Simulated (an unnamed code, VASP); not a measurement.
# Cross-check of ZrO2 (Cubic zirconia) between VASP and the unnamed code, part 3 of 3

Wanted: the spread between two codes on one cell, functional and k mesh. The cell is taken from a series of runs on this material, whose earlier steps may have relaxed, scaled, displaced or heated it; both programs get it as it stands.

VASP 6.6.1 and the unnamed code.

So far: The starting structure; VASP: zone-centre phonons, LDA, pair 1; the unnamed code: zone-centre phonons, LDA, pair 1; Side by side.

## 5. VASP: zone-centre phonons, LDA, pair 2

Level of this step: LDA; plane waves and PAW (O, Zr_sv) (VASP).

Second derivatives magnify differences that forces hide, and they need a tight electronic threshold. The cell compared in this pair holds 29.21 Å³, against 28.57 Å³ for the pair before.

Contents of INCAR:

```
SYSTEM = ZrO2
PREC = Accurate
ENCUT = 600
EDIFF = 1E-08
NELM = 120
ISMEAR = 0
SIGMA = 0.01
LREAL = .FALSE.
ALGO = Normal
GGA = CA
NBANDS = 18
LASPH = .TRUE.
LORBIT = 11
LWAVE = .FALSE.
LCHARG = .FALSE.
ISIF = 2
IBRION = 8
LEPSILON = .TRUE.
GGA_COMPAT = .FALSE.
EFERMI = MIDGAP
KPAR = 2
```

Contents of POSCAR:

```
ZrO2
1.0
    0.0000000000      2.4443460966      2.4443460966
    2.4443460966      0.0000000000      2.4443460966
    2.4443460966      2.4443460966      0.0000000000
O Zr
2 1
Direct
    0.2500000000      0.2500000000      0.2500000000
    0.7500000000      0.7500000000      0.7500000000
    0.0000000000      0.0000000000      0.0000000000
```

Contents of KPOINTS:

```
Automatic mesh
0
Gamma
8 8 8
0 0 0
```

The projector-augmented-wave data sets are O and Zr_sv (LDA family, release 64).

On the command line:

```console
$ mpirun -np 2 vasp_std
```

Numbers of over 12 decimals in the logs are rounded to 6 here.

Log:

```text
[... set-up lines as in an earlier step ...]
 entering main loop
       N       E                     dE             d eps       ncg     rms          rms(c)
DAV:   1     0.202098894853E+03    0.20210E+03   -0.16104E+04  1044   0.157E+03
DAV:   2    -0.273015786690E+02   -0.22940E+03   -0.22378E+03  1264   0.387E+02
DAV:   3    -0.368839729601E+02   -0.95824E+01   -0.95474E+01  1382   0.764E+01
DAV:   4    -0.371450910111E+02   -0.26112E+00   -0.26093E+00  1402   0.103E+01
[...]
DAV:  13    -0.311546262730E+02    0.71712E-06   -0.15222E-06  1104   0.131E-02    0.729E-03
DAV:  14    -0.311546262006E+02    0.72396E-07   -0.23933E-07  1192   0.494E-03    0.193E-03
DAV:  15    -0.311546261964E+02    0.41987E-08   -0.19960E-08   864   0.146E-03
   1 F= -.31154626E+02 E0= -.31154626E+02  d E =0.000000E+00
 Linear response reoptimize wavefunctions to high precision
DAV:   1    -0.311546261963E+02    0.86857E-10   -0.27411E-09   768   0.431E-04
DAV:   2    -0.311546261963E+02   -0.18190E-11   -0.19104E-10   528   0.103E-04
 Linear response G [H, r] |phi>, progress :
  Direction:   1
[...]
RMM:  18    -0.362140299072E+00   -0.56915E-08    0.53641E-09  7804   0.396E-05    0.616E-07
 first order change of Fermi-energy   0.39600E-04
 force on displaced ion       1 direction 1 : -15.650  -0.000  -0.000
 Born effective charge ion    1 direction 1 :  -2.888   0.000   0.000
 Linear response progress:
  Degree of freedom:   2/  2
       N       E                     dE             d eps       ncg     rms          rms(c)
RMM:   1    -0.705519996459E+00   -0.70552E+00    0.19204E+00  2648   0.124E+01
RMM:   2    -0.657823020195E+00    0.47697E-01   -0.97971E-02  3280   0.223E+00    0.220E-01
RMM:   3    -0.660244195284E+00   -0.24212E-02   -0.30817E-02  3822   0.642E-01    0.835E-02
RMM:   4    -0.661963849803E+00   -0.17197E-02   -0.88322E-03  4825   0.278E-01    0.414E-02
[...]
RMM:  25    -0.662248631866E+00   -0.47252E-07    0.66175E-08  4671   0.277E-05    0.873E-07
RMM:  26    -0.662248644435E+00   -0.12569E-07    0.19237E-08  4346   0.223E-05    0.172E-07
RMM:  27    -0.662248646308E+00   -0.18736E-08    0.44424E-08  3158   0.187E-05    0.461E-07
 first order change of Fermi-energy   0.16448E-05
 force on displaced ion       3 direction 1 : -11.233   0.000   0.000
 Born effective charge ion    3 direction 1 :   5.775   0.000   0.000
 Born effective charges drift removed
 Linear response finished
```

From OUTCAR (step 5):

```text
  Total        5.0474840      5.0474840      5.0474840      0.0000000      0.0000000      0.0000000
  in kB      276.8646078    276.8646078    276.8646078      0.0000000      0.0000000      0.0000000
  external PRESSURE =     276.8646078 kB  Pullay stress =       0.0000000 kB

 POSITION                                       TOTAL-FORCE (eV/Angst)
 -----------------------------------------------------------------------------------
      1.22217      1.22217      1.22217         0.000000      0.000000      0.000000
      3.66652      3.66652      3.66652        -0.000000     -0.000000     -0.000000
      0.00000      0.00000      0.00000         0.000000     -0.000000     -0.000000
 -----------------------------------------------------------------------------------
    total drift:                                0.000000      0.000000      0.000000

 MACROSCOPIC STATIC DIELECTRIC TENSOR (including local field effects in DFT)
 ------------------------------------------------------
           5.763036    -0.000000     0.000000
           0.000000     5.763036    -0.000000
          -0.000000    -0.000000     5.763036
 ------------------------------------------------------

 MACROSCOPIC STATIC DIELECTRIC TENSOR IONIC CONTRIBUTION
 ------------------------------------------------------
          18.384020    -0.000000    -0.000000
          -0.000000    18.384020    -0.000000
          -0.000000    -0.000000    18.384020
 ------------------------------------------------------

[... 1 part as in an earlier step ...]

[... 1 further part left out ...]
```

## 6. The unnamed code: zone-centre phonons, LDA, pair 2

The same cell, functional (in two slightly different forms) and mesh now go to the unnamed code, which takes its cutoff from its data sets.

The cell is taken from a series of runs on this material, whose earlier steps may have relaxed, scaled, displaced or heated it; both programs get it as it stands.

Contents of input.yaml:

```yaml
crystal:
  lattice:
    - [0.0, 2.4443460966, 2.4443460966]
    - [2.4443460966, 0.0, 2.4443460966]
    - [2.4443460966, 2.4443460966, 0.0]
  atoms:
    - { symbol: O, position: [0.25, 0.25, 0.25] }
    - { symbol: O, position: [0.75, 0.75, 0.75] }
    - { symbol: Zr, position: [0.0, 0.0, 0.0] }
kpoints:
  mp_grid: { grid: [8, 8, 8] }
hamiltonian:
  xc: lda
  pseudopotentials: { kind: paw, paw: { folder: soft_1 }, xc_functional: pbe }
scf:
  occupations: { method: fixed }
output:
  eigenvalues: true
phonons:
  method: dfpt
  dielectric: true
  rigid_motions: translations
```

On the command line:

```console
$ dft run input.yaml --threads 4 --pin off --max-ram 10240MiB --backend cpu --events-out ev --progress --plain --runs-dir out
```

Log:

```text
[...]
Crystal: 3 atoms, lattice volume = 29.209 Å³
Basis set: ecut = 420 eV, 537 PW (Γ), exchange–correlation on 48×48×48 points (8 copies of the dense FFT grid, shifted against one another)
Bands: 16, of which v1, the nominal top of the filled ones, is band 12 counted from 1 (11 counted from 0)
Symmetry: 48 space group operations
k-points: 95 of 512 (irreducible under 4 space group operations, time reversal used)
[...]
optical modes at Γ + LO–TO along q̂ = [1.0000, 0.0000, 0.0000]:
      ω (cm⁻¹)  modes    IR ((D/Å)²/amu)
[...]
optical modes at Γ + LO–TO along q̂ = [0.0000, 1.0000, 0.0000]:
      ω (cm⁻¹)  modes    IR ((D/Å)²/amu)
[...]
732.29      1            32.4897
  optical modes at Γ + LO–TO along q̂ = [0.0000, 0.0000, 1.0000]:
      ω (cm⁻¹)  modes    IR ((D/Å)²/amu)
        351.72      2            64.9795
        656.76      3             0.0000
        732.29      1            32.4897
[key lines of the parts left out:]
SCF converged after 9 iterations
Free energy (F): -5193.381347 eV
Fermi energy:    13.812624 eV
```

Run time: 19 s. Hardware: 4 threads of Arm Neoverse N1, shared host; peak memory 0.46 GiB.

## 7. Side by side

Compared:

```csv
quantity,unnamed code,VASP,difference
ε∞ xx,5.75,5.76,-0.21 %
ε∞ yy,5.75,5.76,-0.21 %
ε∞ zz,5.75,5.76,-0.21 %
Born charge of O1 (mean of the diagonal) (e),-2.89,-2.89,0.00
Born charge of Zr3 (mean of the diagonal) (e),5.78,5.77,0.00
optical mode 1 to 3 (cm⁻¹),351.7,359.3,-2.11 %
optical mode 4 to 6 (cm⁻¹),656.8,660.6,-0.58 %
```

Modes are paired by rising frequency, not by their patterns, so a pair may set unlike modes beside each other; they are those without the splitting of longitudinal modes.

## 8. VASP: zone-centre phonons, LDA, pair 3

Second derivatives magnify differences that forces hide, and they need a tight electronic threshold. The cell compared in this pair holds 29.84 Å³, against 29.21 Å³ for the pair before.

INCAR is that of step 5.

Contents of POSCAR:

```
ZrO2
1.0
    0.0000000000      2.4619319250      2.4619319250
    2.4619319250      0.0000000000      2.4619319250
    2.4619319250      2.4619319250      0.0000000000
O Zr
2 1
Direct
    0.2500000000      0.2500000000      0.2500000000
    0.7500000000      0.7500000000      0.7500000000
    0.0000000000      0.0000000000      0.0000000000
```

KPOINTS is that of step 5.

On the command line:

```console
$ mpirun -np 2 vasp_std
```

Log:

```text
[... set-up lines as in an earlier step ...]
 entering main loop
       N       E                     dE             d eps       ncg     rms          rms(c)
DAV:   1     0.208072199899E+03    0.20807E+03   -0.15820E+04  1044   0.155E+03
DAV:   2    -0.271922895043E+02   -0.23526E+03   -0.22941E+03  1286   0.389E+02
DAV:   3    -0.369269770910E+02   -0.97347E+01   -0.96964E+01  1388   0.771E+01
DAV:   4    -0.372705695499E+02   -0.34359E+00   -0.34334E+00  1436   0.108E+01
[...]
DAV:  13    -0.312508348702E+02    0.47165E-06   -0.16326E-06  1158   0.130E-02    0.618E-03
DAV:  14    -0.312508348060E+02    0.64294E-07   -0.17903E-07  1188   0.416E-03    0.267E-03
DAV:  15    -0.312508347994E+02    0.65083E-08   -0.22906E-08   894   0.166E-03
   1 F= -.31250835E+02 E0= -.31250835E+02  d E =0.000000E+00
 Linear response reoptimize wavefunctions to high precision
DAV:   1    -0.312508347995E+02   -0.70486E-10   -0.42999E-09  1026   0.511E-04
DAV:   2    -0.312508347996E+02   -0.39108E-10   -0.16142E-10   528   0.858E-05
 Linear response G [H, r] |phi>, progress :
  Direction:   1
[...]
RMM:  17    -0.361984615199E+00   -0.37814E-08   -0.95526E-09  7987   0.528E-05    0.100E-06
 first order change of Fermi-energy   0.37572E-04
 force on displaced ion       1 direction 1 : -14.530  -0.000  -0.000
 Born effective charge ion    1 direction 1 :  -2.883   0.000   0.000
 Linear response progress:
  Degree of freedom:   2/  2
       N       E                     dE             d eps       ncg     rms          rms(c)
RMM:   1    -0.707793104618E+00   -0.70779E+00    0.18879E+00  2644   0.123E+01
RMM:   2    -0.659883111268E+00    0.47910E-01   -0.97417E-02  3280   0.222E+00    0.216E-01
RMM:   3    -0.662142627560E+00   -0.22595E-02   -0.30787E-02  3831   0.645E-01    0.818E-02
RMM:   4    -0.663852344591E+00   -0.17097E-02   -0.89377E-03  4826   0.277E-01    0.422E-02
[...]
RMM:  25    -0.664134340142E+00   -0.92707E-08   -0.15742E-07  3024   0.316E-05    0.390E-06
RMM:  26    -0.664134336670E+00    0.34724E-08   -0.10326E-07  2726   0.270E-05    0.459E-06
RMM:  27    -0.664134339740E+00   -0.30709E-08   -0.91754E-08  2673   0.236E-05    0.498E-06
 first order change of Fermi-energy  -0.14547E-04
 force on displaced ion       3 direction 1 :  -9.853   0.000   0.000
 Born effective charge ion    3 direction 1 :   5.765   0.000   0.000
 Born effective charges drift removed
 Linear response finished
```

Hardware: 2 MPI ranks of Intel Xeon Platinum 8259CL at 2.50GHz (Skylake/Cascade Lake), shared host.

OUTCAR, selected parts (step 8):

```text
  Total        3.6889068      3.6889068      3.6889068      0.0000000     -0.0000000     -0.0000000
  in kB      198.0387382    198.0387382    198.0387382      0.0000000     -0.0000000     -0.0000000
  external PRESSURE =     198.0387382 kB  Pullay stress =       0.0000000 kB

 POSITION                                       TOTAL-FORCE (eV/Angst)
 -----------------------------------------------------------------------------------
      1.23097      1.23097      1.23097        -0.000000     -0.000000     -0.000000
      3.69290      3.69290      3.69290         0.000000      0.000000      0.000000
      0.00000      0.00000      0.00000         0.000000     -0.000000     -0.000000
 -----------------------------------------------------------------------------------
    total drift:                                0.000000      0.000000      0.000000

 MACROSCOPIC STATIC DIELECTRIC TENSOR (including local field effects in DFT)
 ------------------------------------------------------
           5.770970     0.000000     0.000000
          -0.000000     5.770970     0.000000
           0.000000     0.000000     5.770970
 ------------------------------------------------------

 MACROSCOPIC STATIC DIELECTRIC TENSOR IONIC CONTRIBUTION
 ------------------------------------------------------
          20.436635     0.000000    -0.000000
           0.000000    20.436635     0.000000
          -0.000000     0.000000    20.436635
 ------------------------------------------------------

[... 1 part as in an earlier step ...]

[... 1 further part left out ...]
```

## 9. The unnamed code: zone-centre phonons, LDA, pair 3

The same cell, functional (in two slightly different forms) and mesh now go to the unnamed code, which takes its cutoff from its data sets.

The cell is taken from a series of runs on this material, whose earlier steps may have relaxed, scaled, displaced or heated it; both programs get it as it stands.

Edit input.yaml of step 6 so:

```diff
@@ -2,5 +2,5 @@
   lattice:
-    - [0.0, 2.4443460966, 2.4443460966]
-    - [2.4443460966, 0.0, 2.4443460966]
-    - [2.4443460966, 2.4443460966, 0.0]
+    - [0.0, 2.461931925, 2.461931925]
+    - [2.461931925, 0.0, 2.461931925]
+    - [2.461931925, 2.461931925, 0.0]
   atoms:
```

On the command line:

```console
$ dft run input.yaml --threads 4 --pin off --max-ram 10240MiB --backend cpu --events-out ev --progress --plain --runs-dir out
```

Log:

```text
[...]
Crystal: 3 atoms, lattice volume = 29.844 Å³
Basis set: ecut = 420 eV, 561 PW (Γ), exchange–correlation on 48×48×48 points (8 copies of the dense FFT grid, shifted against one another)
Bands: 16, of which v1, the nominal top of the filled ones, is band 12 counted from 1 (11 counted from 0)
Symmetry: 48 space group operations
k-points: 95 of 512 (irreducible under 4 space group operations, time reversal used)
[...]
optical modes at Γ + LO–TO along q̂ = [1.0000, 0.0000, 0.0000]:
      ω (cm⁻¹)  modes    IR ((D/Å)²/amu)
[...]
optical modes at Γ + LO–TO along q̂ = [0.0000, 1.0000, 0.0000]:
      ω (cm⁻¹)  modes    IR ((D/Å)²/amu)
[...]
714.29      1            32.3795
  optical modes at Γ + LO–TO along q̂ = [0.0000, 0.0000, 1.0000]:
      ω (cm⁻¹)  modes    IR ((D/Å)²/amu)
        329.22      2            64.7590
        636.46      3             0.0000
        714.29      1            32.3795
[key lines of the parts left out:]
SCF converged after 9 iterations
Free energy (F): -5193.472167 eV
Fermi energy:    13.427933 eV
```

The job ended after 20 s (4 threads of Arm Neoverse N1, shared host; peak memory 0.47 GiB).

## 10. Comparison

The two programs side by side:

```csv
quantity,unnamed code,VASP,difference
ε∞ xx,5.76,5.77,-0.21 %
ε∞ yy,5.76,5.77,-0.21 %
ε∞ zz,5.76,5.77,-0.21 %
Born charge of O1 (mean of the diagonal) (e),-2.88,-2.88,0.00
Born charge of Zr3 (mean of the diagonal) (e),5.77,5.76,0.00
optical mode 1 to 3 (cm⁻¹),329.2,336.6,-2.19 %
optical mode 4 to 6 (cm⁻¹),636.5,640.3,-0.60 %
```

Modes are paired by rising frequency, not by their patterns, so a pair may set unlike modes beside each other; they are those without the splitting of longitudinal modes.

## 11. What came out

| Property | Result |
| --- | --- |
| r.m.s. difference of the optical zone-centre modes, each program's sorted by frequency (zone-centre phonons, LDA, pair 1) | 6.2 cm⁻¹ |
| difference in optical mode 1 to 3 (zone-centre phonons, LDA, pair 1) | -2.0 % |
| r.m.s. difference of the optical zone-centre modes, each program's sorted by frequency (zone-centre phonons, LDA, pair 2) | 6.0 cm⁻¹ |
| difference in optical mode 1 to 3 (zone-centre phonons, LDA, pair 2) | -2.1 % |
| r.m.s. difference of the optical zone-centre modes, each program's sorted by frequency (zone-centre phonons, LDA, pair 3) | 5.9 cm⁻¹ |
| difference in optical mode 1 to 3 (zone-centre phonons, LDA, pair 3) | -2.2 % |

**Reading.** The r.m.s. difference of the optical zone-centre modes, each program's sorted by frequency is 6.2 cm⁻¹ (zone-centre phonons, LDA, pair 1). Among the rows given in per cent, the largest difference of the zone-centre phonons, LDA, pair 1 pair is in optical mode 1 to 3, -2.0 %. Among the rows given in per cent, the largest difference of the zone-centre phonons, LDA, pair 2 pair is in optical mode 1 to 3, -2.1 %. Among the rows given in per cent, the largest difference of the zone-centre phonons, LDA, pair 3 pair is in optical mode 1 to 3, -2.2 %. Such differences can come from data sets, numerical settings and the points named under the comparisons, not from the functional's error against experiment.

[Lines on the potential files, build, host, timing and source positions are cut from VASP's logs without a mark.]

[Logs are printed without paths, hosts, clocks, repeated set-up lines and the standing remarks that a program may print on its own settings, such as how far it seeks lower states.]

[Hosts, paths, dates, database ids (printed as entryN), source tags and the programs' standing remarks are cut or masked in the printed files.]

[VASP runs that did not converge can be left out without a line of their own.]
